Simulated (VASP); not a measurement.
# CaO in VASP: single point with PBEsol

Aim: the single point of CaO with PBEsol.

Everything below comes from runs of VASP 6.6.1. Logs are shortened: lines on timing, memory, paths and dates and some standing lists are left out, and cuts for length are marked.

### 1 The cell of the first run

The cell holds a slab with vacuum, 12 atoms: a = 3.403 Å, b = 4.813 Å, c = 25.032 Å, α = 90.00°, β = 90.00°, γ = 135.00°.

### 2 Single point, PBEsol

INCAR reads:

```
  PREC = Accurate
  ENCUT = 520
  EDIFF = 1E-7
  ISMEAR = -1
  SIGMA = 0.02
  LREAL = F
  LASPH = T
  NELM = 60
  ALGO = Normal
  ISIF = 2
  LWAVE = F
  LCHARG = F
  GGA = PS
  NBANDS = 60
```

KPOINTS reads:

```
regular mesh
0
Gamma
  12 12 1
```

POSCAR reads:

```
CaO
1.0
    3.4033049379      0.0000000000      0.0000000000
   -3.4033049379      3.4033049379      0.0000000000
    0.0000000000      0.0000000000     25.0325000000
Ca O
6 6
Direct
    1.0000000000      1.0000000000      0.7361613448
    1.0000000000      0.5000000000      0.6428572358
    1.0000000000      1.0000000000      0.5480675120
    1.0000000000      0.5000000000      0.4519324880
    1.0000000000      1.0000000000      0.3571427642
    1.0000000000      0.5000000000      0.2638386552
    1.0000000000      0.5000000000      0.7354400656
    1.0000000000      1.0000000000      0.6432544356
    1.0000000000      0.5000000000      0.5480675120
    1.0000000000      1.0000000000      0.4519324880
    1.0000000000      0.5000000000      0.3567455644
    1.0000000000      1.0000000000      0.2645599344
```

Potentials or basis: VASP PAW PBE potentials, release 64 (Ca_sv, O).

Launch:

```sh
> cat potpaw_PBE.64/Ca_sv/POTCAR potpaw_PBE.64/O/POTCAR > POTCAR
> mpirun -np 1 vasp_std > vasp.out
```

OUTCAR:

```text
PREC = Accurate
   ENCUT = 520
   EDIFF = 1E-7
   ISMEAR = -1
   LREAL = F
   LASPH = T
   NELM = 60
   ISIF = 2
   GGA = PS

 ion  position               nearest neighbor table
   1  0.000  0.000  0.736-   8 2.33   7 2.41   7 2.41   7 2.41   7 2.41
   2  0.000  0.500  0.643-   7 2.32   9 2.37   8 2.41   8 2.41   8 2.41   8 2.41
   3  0.000  0.000  0.548-   8 2.38  10 2.41   9 2.41   9 2.41   9 2.41   9 2.41
   4  0.000  0.500  0.452-  11 2.38   9 2.41  10 2.41  10 2.41  10 2.41  10 2.41
   5  0.000  0.000  0.357-  12 2.32  10 2.37  11 2.41  11 2.41  11 2.41  11 2.41
   6  0.000  0.500  0.264-  11 2.33  12 2.41  12 2.41  12 2.41  12 2.41
   7  0.000  0.500  0.735-   2 2.32   1 2.41   1 2.41   1 2.41   1 2.41
   8  0.000  0.000  0.643-   1 2.33   3 2.38   2 2.41   2 2.41   2 2.41   2 2.41
   9  0.000  0.500  0.548-   2 2.37   4 2.41   3 2.41   3 2.41   3 2.41   3 2.41
  10  0.000  0.000  0.452-   5 2.37   3 2.41   4 2.41   4 2.41   4 2.41   4 2.41
  11  0.000  0.500  0.357-   6 2.33   4 2.38   5 2.41   5 2.41   5 2.41   5 2.41
  12  0.000  0.000  0.265-   5 2.32   6 2.41   6 2.41   6 2.41   6 2.41

  LATTYP: Found a simple tetragonal cell.
 ALAT       =     3.4033049379
 C/A-ratio  =     7.3553503012

  Lattice vectors:

 A1 = (   0.0000000000,   3.4033049379,   0.0000000000)
 A2 = (  -3.4033049379,   0.0000000000,   0.0000000000)
 A3 = (   0.0000000000,   0.0000000000,  25.0325000000)

Analysis of symmetry for initial positions (statically):
=====================================================================
 Subroutine PRICEL returns:
 Original cell was already a primitive cell.

 Routine SETGRP: Setting up the symmetry group for a
 simple tetragonal supercell.

 Subroutine GETGRP returns: Found 16 space group operations
 (whereof  8 operations were pure point group operations)
 out of a pool of 16 trial point group operations.

The static configuration has the point symmetry C_4v.
 The point group associated with its full space group is D_4h.

Analysis of symmetry for dynamics (positions and initial velocities):
=====================================================================
 Subroutine PRICEL returns:
 Original cell was already a primitive cell.

 Routine SETGRP: Setting up the symmetry group for a
 simple tetragonal supercell.

 Subroutine GETGRP returns: Found 16 space group operations
 (whereof  8 operations were pure point group operations)
 out of a pool of 16 trial point group operations.

The dynamic configuration has the point symmetry C_4v.
 The point group associated with its full space group is D_4h.

 Subroutine INISYM returns: Found 16 space group operations
 (whereof  8 operations are pure point group operations),
 and found     1 'primitive' translations

----------------------------------------------------------------------------------------

                                     Primitive cell

  volume of cell :     289.9385

  direct lattice vectors                    reciprocal lattice vectors
     3.403304938  0.000000000  0.000000000     0.293832030  0.293832030  0.000000000
    -3.403304938  3.403304938  0.000000000     0.000000000  0.293832030  0.000000000
     0.000000000  0.000000000 25.032500000     0.000000000  0.000000000  0.039948068

  length of vectors
     3.403304938  4.813000000 25.032500000     0.415541242  0.293832030  0.039948068

  position of ions in fractional coordinates (direct lattice)
     0.000000000  0.000000000  0.736161345
     0.000000000  0.500000000  0.642857236
     0.000000000  0.000000000  0.548067512
     0.000000000  0.500000000  0.451932488
     0.000000000  0.000000000  0.357142764
     0.000000000  0.500000000  0.263838655
     0.000000000  0.500000000  0.735440066
     0.000000000  0.000000000  0.643254436
     0.000000000  0.500000000  0.548067512
     0.000000000  0.000000000  0.451932488
     0.000000000  0.500000000  0.356745564
     0.000000000  0.000000000  0.264559934

  ion indices of the primitive-cell ions
   primitive index   ion index
                 1           1
                 2           2
                 3           3
                 4           4
                 5           5
                 6           6
                 7           7
                 8           8
                 9           9
                10          10
                11          11
                12          12

----------------------------------------------------------------------------------------

 KPOINTS: regular mesh

Automatic generation of k-mesh.
 Grid dimensions read from file:
 generate k-points for:   12   12    1

 Generating k-lattice:

  Cartesian coordinates                     Fractional coordinates (reciprocal lattice)
     0.024486003  0.024486003  0.000000000     0.083333333  0.000000000  0.000000000
     0.000000000  0.024486003  0.000000000     0.000000000  0.083333333  0.000000000
     0.000000000  0.000000000  0.039948068     0.000000000  0.000000000  1.000000000

  Length of vectors
     0.034628437  0.024486003  0.039948068

  Shift w.r.t. Gamma in fractional coordinates (k-lattice)
     0.000000000  0.000000000  0.000000000

 Subroutine IBZKPT returns following result:
 ===========================================

 Found     28 irreducible k-points:

 Following reciprocal coordinates:
            Coordinates               Weight
  0.000000  0.000000  0.000000      1.000000
  0.083333  0.000000  0.000000      4.000000
  0.166667  0.000000  0.000000      4.000000
  0.250000  0.000000  0.000000      4.000000
  0.333333  0.000000  0.000000      4.000000
  0.416667  0.000000  0.000000      4.000000
[... 16 lines left out ...]
  0.000000  0.333333  0.000000      4.000000
  0.083333  0.333333  0.000000      8.000000
 [... further k-points ...]
   k-points           NKPTS =     28   k-points in BZ     NKDIM =     28   number of bands    NBANDS=     60
   number of dos      NEDOS =    301   number of ions     NIONS =     12
   total plane-waves  NPLWV = 193536
   dimension x,y,z NGX =    28 NGY =   36 NGZ =  192
   dimension x,y,z NGXF=    56 NGYF=   72 NGZF=  384
   ions per type =               6   6
   NGX,Y,Z   is equivalent  to a cutoff of  13.68, 12.43, 12.75 a.u.
   NGXF,Y,Z  is equivalent  to a cutoff of  27.36, 24.87, 25.50 a.u.
 SYSTEM =  unknown system
   PREC   = accura    normal or accurate (medium, high low for compatibility)
   ISTART =      0    job   : 0-new  1-cont  2-samecut
   ICHARG =      2    charge: 1-file 2-atom 10-const
   ISPIN  =      1    spin polarized calculation?
   LNONCOLLINEAR =      F non collinear calculations
   LSORBIT =      F    spin-orbit coupling
   LASPH  =      T    aspherical Exc in radial PAW
   ENCUT  =  520.0 eV  38.22 Ry    6.18 a.u.   6.33  8.95 46.54*2*pi/ulx,y,z
   NELM   =     60;   NELMIN=  2; NELMDL= -5     # of ELM steps
   EDIFF  = 0.1E-06   stopping-criterion for ELM
   LREAL  =      F    real-space projection
   EDIFFG = 0.1E-05   stopping-criterion for IOM
   NSW    =      0    number of steps for IOM
   IBRION =     -1    ionic relax: 0-MD 1-quasi-New 2-CG
   NFREE  =      0    steps in history (QN), initial steepest desc. (CG)
   ISIF   =      2    stress and relaxation
   ISYM   =      2    0-nonsym 1-usesym 2-fastsym
   POTIM  = 0.5000    time-step for ionic-motion
   TEBEG  =    0.0;   TEEND  =   0.0 temperature during run
   PSTRESS=    0.0 pullay stress
   NELECT =      96.0000    total number of electrons
   NUPDOWN=      -1.0000    fix difference up-down
   EMIN   =  10.00;   EMAX   =-10.00  energy-range for DOS
   EFERMI =   0.00;   METHOD = LEGACY
   ISMEAR =    -1;   SIGMA  =   0.02  broadening in eV -4-tet -1-fermi 0-gaus
   EFERMI_NEDOS =   21; number of points for ismear=-14 and -15
   IALGO  =     38    algorithm
   IMIX   =      4    mixing-type and parameters
     AMIX     =   0.40;   BMIX     =  1.00
     AMIX_MAG =   1.60;   BMIX_MAG =  1.00
  volume/ion in A,a.u.               =      24.16       163.05
  Fermi-wavevector in a.u.,A,eV,Ry     =   1.132565  2.140238 17.452250  1.282704
  Thomas-Fermi vector in A             =   2.269267
   LORBIT       =      0    0 simple, 1 ext, 2 COOP (PROOUT), +10 PAW based schemes
   GGA     = PS    functional components
   LHFCALC =     F    Hartree Fock is set to
   AEXX    =    0.0000 exact exchange contribution
   IVDW    =     0    specifies the selected vdW correction
   LEPSILON=     F    determine dielectric tensor
   LRPA    =     F    only Hartree local field effects (RPA)
 non-spin polarized calculation
  energy-cutoff  :      520.00
  volume of cell :      289.94
 maximum number of plane-waves:      7856
 NGX is ok and might be reduce to    28
   NGX = 13   NGY = 17   NGZ = 93

 number of electron      96.0000011 magnetization

 Free energy of the ion-electron system (eV)
  ---------------------------------------------------
  ext. energy  EPLUGINS =         0.00000000
  ---------------------------------------------------
  free energy    TOTEN  =       -79.37930823 eV

  energy without entropy =      -79.37930823  energy(sigma->0) =      -79.37930823

 E-fermi :   0.0672     XC(G=0):  -6.6605

 val. band max:       -0.4394123997   @ k =   0.0000   0.0000   0.0000
 cond. band min:       2.6662300517   @ k =   0.0000   0.0000   0.0000
 fundamental gap:      3.1056424514
 Fermi energy:         0.0672461827

 k-point     1 :       0.0000    0.0000    0.0000
  band No.  band energies     occupation
      1     -38.2451      2.00000
      2     -38.2451      2.00000
      3     -37.9424      2.00000
      4     -37.8766      2.00000
      5     -37.7070      2.00000
      6     -37.7047      2.00000
[... 1501 lines left out ...]
     59       6.4879      0.00000
     60       6.5857      0.00000

 [... further k-points ...]

------------------------ aborting loop because EDIFF is reached ----------------------------------------

  FORCE on cell =-STRESS in cart. coord.  units (eV):
  Direction    XX          YY          ZZ          XY          YZ          ZX
  --------------------------------------------------------------------------------------
  -------------------------------------------------------------------------------------
  Total       -4.8101449     -4.8101449     -0.0056605      0.0000000      0.0000000      0.0000000
  in kB      -26.5804783    -26.5804783     -0.0312793      0.0000000      0.0000000      0.0000000
  external PRESSURE =     -17.7307453 kB  Pullay stress =       0.0000000 kB

 VOLUME and BASIS-vectors are now :
 -----------------------------------------------------------------------------
  energy-cutoff  :      520.00
  volume of cell :      289.94
      direct lattice vectors                 reciprocal lattice vectors
     3.403304938  0.000000000  0.000000000     0.293832030  0.293832030  0.000000000
    -3.403304938  3.403304938  0.000000000     0.000000000  0.293832030  0.000000000
     0.000000000  0.000000000 25.032500000     0.000000000  0.000000000  0.039948068

 POSITION                                       TOTAL-FORCE (eV/Angst)
 -----------------------------------------------------------------------------------
      0.00000      0.00000     18.42796         0.000000     -0.000000      0.037377
     -1.70165      1.70165     16.09232         0.000000     -0.000000     -0.003304
      0.00000      0.00000     13.71950         0.000000     -0.000000     -0.086057
     -1.70165      1.70165     11.31300         0.000000     -0.000000      0.086057
      0.00000      0.00000      8.94018         0.000000     -0.000000      0.003304
     -1.70165      1.70165      6.60454         0.000000     -0.000000     -0.037377
     -1.70165      1.70165     18.40990         0.000000      0.000000      0.024820
      0.00000      0.00000     16.10227        -0.000000      0.000000     -0.004336
     -1.70165      1.70165     13.71950         0.000000     -0.000000     -0.116885
      0.00000      0.00000     11.31300         0.000000     -0.000000      0.116885
     -1.70165      1.70165      8.93023        -0.000000      0.000000      0.004336
      0.00000      0.00000      6.62260         0.000000     -0.000000     -0.024820
 -----------------------------------------------------------------------------------
    total drift:                               -0.000000      0.000000      0.000000

  FREE ENERGIE OF THE ION-ELECTRON SYSTEM (eV)
  ---------------------------------------------------
  free  energy   TOTEN  =       -79.3793082346 eV

  energy  without entropy=      -79.3793082346  energy(sigma->0) =      -79.37930823
```

Run time: 16 min. Hardware: 1 thread of AMD EPYC 7R13 (Zen 3), shared host; peak memory 0.64 GiB.

Results:

```
Free energy            : -79.3793 eV
Largest force          : 0.117 eV/Å
Band gap on the k mesh : 3.11 eV
```

Forces on the atoms (eV/Å):
```
Ca   0.000  0.000  0.037
Ca   0.000  0.000 -0.003
Ca   0.000  0.000 -0.086
Ca   0.000  0.000  0.086
Ca   0.000  0.000  0.003
Ca   0.000  0.000 -0.037
O    0.000  0.000  0.025
O    0.000  0.000 -0.004
O    0.000  0.000 -0.117
O    0.000  0.000  0.117
O    0.000  0.000  0.004
O    0.000  0.000 -0.025
```

Levels at points of the mesh, in eV from the valence-band top:
```tsv
k point	band 45	band 46	band 47	band 48	band 49	band 50	band 51	band 52
(0.00, 0.00, 0.00)	-0.01	-0.01	0.00	0.00	3.11	3.22	3.48	3.77
(0.50, 0.00, 0.00)	-0.50	-0.50	-0.28	-0.28	3.69	3.69	4.41	4.41
(0.00, 0.50, 0.00)	-0.99	-0.99	-0.76	-0.76	5.53	5.53	6.03	6.03
```

Caveat: there is no dipole correction, which matters where the two faces differ; the PAW data sets were made with another functional, which shifts forces and pressure a little.
